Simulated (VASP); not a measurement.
# VMo (Cmmm) in VASP: notebook, part 2 of 2

VASP 6.6.1. The steps go on from the part before.

**4. Single point, PBEsol, collinear spin, antiferromagnetic start**

Contents of INCAR:

```
PREC = Accurate
ENCUT = 520
EDIFF = 1E-7
ISMEAR = -1
SIGMA = 0.1
LREAL = False
LASPH = True
NELM = 150
ALGO = Normal
ISIF = 2
LWAVE = False
LCHARG = False
ISPIN = 2
MAGMOM = 1.5 -1.5 0 0
LORBIT = 11
LMAXMIX = 4
GGA = PS
NBANDS = 39
```

Contents of KPOINTS:

```
Automatic mesh
0
Gamma
  7 4 4
```

Contents of POSCAR:

```
VMo
1.0
    1.5372780000     -2.2240280000      0.0000000000
    3.0745560000      4.4480560000      0.0000000000
    0.0000000000      0.0000000000      4.2290130000
V Mo
2 2
Direct
    0.5000000000      0.2500000000      0.5000000000
    0.5000000000      0.7500000000      0.5000000000
    0.0000000000      0.0000000000      0.0000000000
    0.0000000000      0.5000000000      0.0000000000
```

Potentials or basis: VASP PAW PBE potentials, release 64 (V_sv, Mo_sv).

Launch:

```sh
$ cat potpaw_PBE.64/V_sv/POTCAR potpaw_PBE.64/Mo_sv/POTCAR > POTCAR
$ mpirun -np 1 vasp_std > vasp.out
```

OUTCAR:

```text
PREC = Accurate
   ENCUT = 520
   EDIFF = 1E-7
   ISMEAR = -1
   LREAL = False
   LASPH = True
   NELM = 150
   ISIF = 2
   ISPIN = 2
   LORBIT = 11
   GGA = PS

 ion  position               nearest neighbor table
   1  0.500  0.250  0.500-   4 2.61   4 2.61   3 2.61   3 2.61   2 2.70   2 2.70   3 3.07   4 3.07
                             3 3.07   4 3.07
   2  0.500  0.750  0.500-   3 2.61   3 2.61   4 2.61   4 2.61   1 2.70   1 2.70   3 3.07   4 3.07
                             3 3.07   4 3.07
   3  0.000  0.000  0.000-   1 2.61   1 2.61   2 2.61   2 2.61   4 2.70   4 2.70   1 3.07   2 3.07
                             1 3.07   2 3.07   4 3.07   4 3.07
[... 2287 lines left out ...]
     3.074556000  4.448056000  0.000000000     0.162625107  0.112408657  0.000000000
     0.000000000  0.000000000  4.229013000     0.000000000  0.000000000  0.236461794

 POSITION                                       TOTAL-FORCE (eV/Angst)
 -----------------------------------------------------------------------------------
      1.53728      0.00000      2.11451        -0.000000     -0.000000      0.000000
      3.07456      2.22403      2.11451         0.000000      0.000000      0.000000
      0.00000      0.00000      0.00000        -0.000000     -0.000000     -0.000000
      1.53728      2.22403      0.00000        -0.000000     -0.000000     -0.000000
 -----------------------------------------------------------------------------------
    total drift:                                0.000000      0.000000      0.000000

  FREE ENERGIE OF THE ION-ELECTRON SYSTEM (eV)
  ---------------------------------------------------
  free  energy   TOTEN  =       -43.2487734881 eV

  energy  without entropy=      -43.1360009339  energy(sigma->0) =      -43.19238721

 total charge

# of ion       s       p       d       tot
------------------------------------------
    1        2.326   6.233   3.065  11.624
    2        2.326   6.233   3.065  11.624
    3        2.404   6.191   4.008  12.604
    4        2.404   6.191   4.008  12.604
--------------------------------------------------
tot          9.462  24.848  14.145  48.455

 magnetization (x)

# of ion       s       p       d       tot
------------------------------------------
    1        0.000   0.000   0.000   0.000
    2       -0.000  -0.000  -0.000  -0.000
    3        0.000   0.000   0.000   0.000
    4        0.000   0.000   0.000   0.000
--------------------------------------------------
tot          0.000   0.000   0.000   0.000
```

stdout:

```text
POSCAR found type information on POSCAR V Mo
 POSCAR found :  2 types and       4 ions
 scaLAPACK will be used
 -----------------------------------------------------------------------------
|                                                                             |
|                                                                             |
|     You enforced a specific xc type in the INCAR file but a different       |
|     I HOPE YOU KNOW WHAT YOU ARE DOING!                                     |
|                                                                             |
 -----------------------------------------------------------------------------

 LDA part: xc-table for (Slater+PW92), standard interpolation
 POSCAR, INCAR and KPOINTS ok, starting setup
 FFT: planning ... GRIDC
 FFT: planning ... GRID_SOFT
 FFT: planning ... GRID
 WAVECAR not read
 entering main loop
```

Run time: 2.9 min. Hardware: 1 thread of Intel Xeon (Emerald Rapids), shared host; peak memory 0.28 GiB.

Results:

- Free energy: -43.2488 eV
- Pressure: -5.0 GPa
- Band gap on the k mesh: zero (filled and empty bands overlap)
- Net moment: 0.00 μB per cell
- Valence electrons inside the program's atomic spheres: V 11.62; Mo 12.60

Levels at points of the mesh, in eV from the Fermi level:
Spin up:
```
           k point  band 24  band 25  band 26  band 27  band 28  band 29  band 30  band 31
(0.00, 0.00, 0.00)    -1.01    -0.62    -0.43    -0.32     0.16     1.62     1.94     1.96
(0.00, 0.50, 0.00)    -1.43    -0.69    -0.69    -0.32    -0.32     1.41     1.41     1.45
(0.00, 0.00, 0.50)    -0.87    -0.47    -0.07     1.43     1.47     1.47     1.50     1.74
(0.00, 0.50, 0.50)    -1.32    -1.26    -1.26    -0.63    -0.63     1.56     1.56     1.57
```
Spin down:
```
           k point  band 23  band 24  band 25  band 26  band 27  band 28  band 29  band 30  band 31  band 32
(0.00, 0.00, 0.00)    -1.64    -1.01    -0.62    -0.43    -0.32     0.16     1.62     1.94     1.96     2.02
(0.00, 0.50, 0.00)    -1.43    -1.43    -0.69    -0.69    -0.32    -0.32     1.41     1.41     1.45     1.45
(0.00, 0.00, 0.50)    -1.65    -0.87    -0.47    -0.07     1.43     1.47     1.47     1.50     1.74     1.92
(0.00, 0.50, 0.50)    -1.32    -1.32    -1.26    -1.26    -0.63    -0.63     1.56     1.56     1.57     1.57
```

Caveat: the k points lie up to 0.37 Å⁻¹ apart, too coarse for converged energies and pressures of a metal; the moments typed at the start vanished in this run; the PAW data sets were made with another functional, which shifts forces and pressure a little.

**5. Summary**

```csv
spin,gap on the mesh (eV),pressure (GPa),moment (μB)
off,none,-5.0,-
"collinear, ferromagnetic start",none,-5.1,0.00
"collinear, antiferromagnetic start",none,-5.0,0.00
```

Alike in all rows: task single point; level PBEsol; potentials or basis VASP PAW PBE potentials, release 64 (V_sv, Mo_sv); cell as given; k mesh 7 × 4 × 4; cutoff (eV) 520; smearing fermi-dirac 0.1 eV.

Caveats: all runs use coarse meshes; the PAW data sets were made with another functional, which shifts forces and pressure a little; the moments typed at the start vanished in this run (at least some runs).

Total energies depend on the potentials used, so only differences within one code and one set of settings carry meaning.
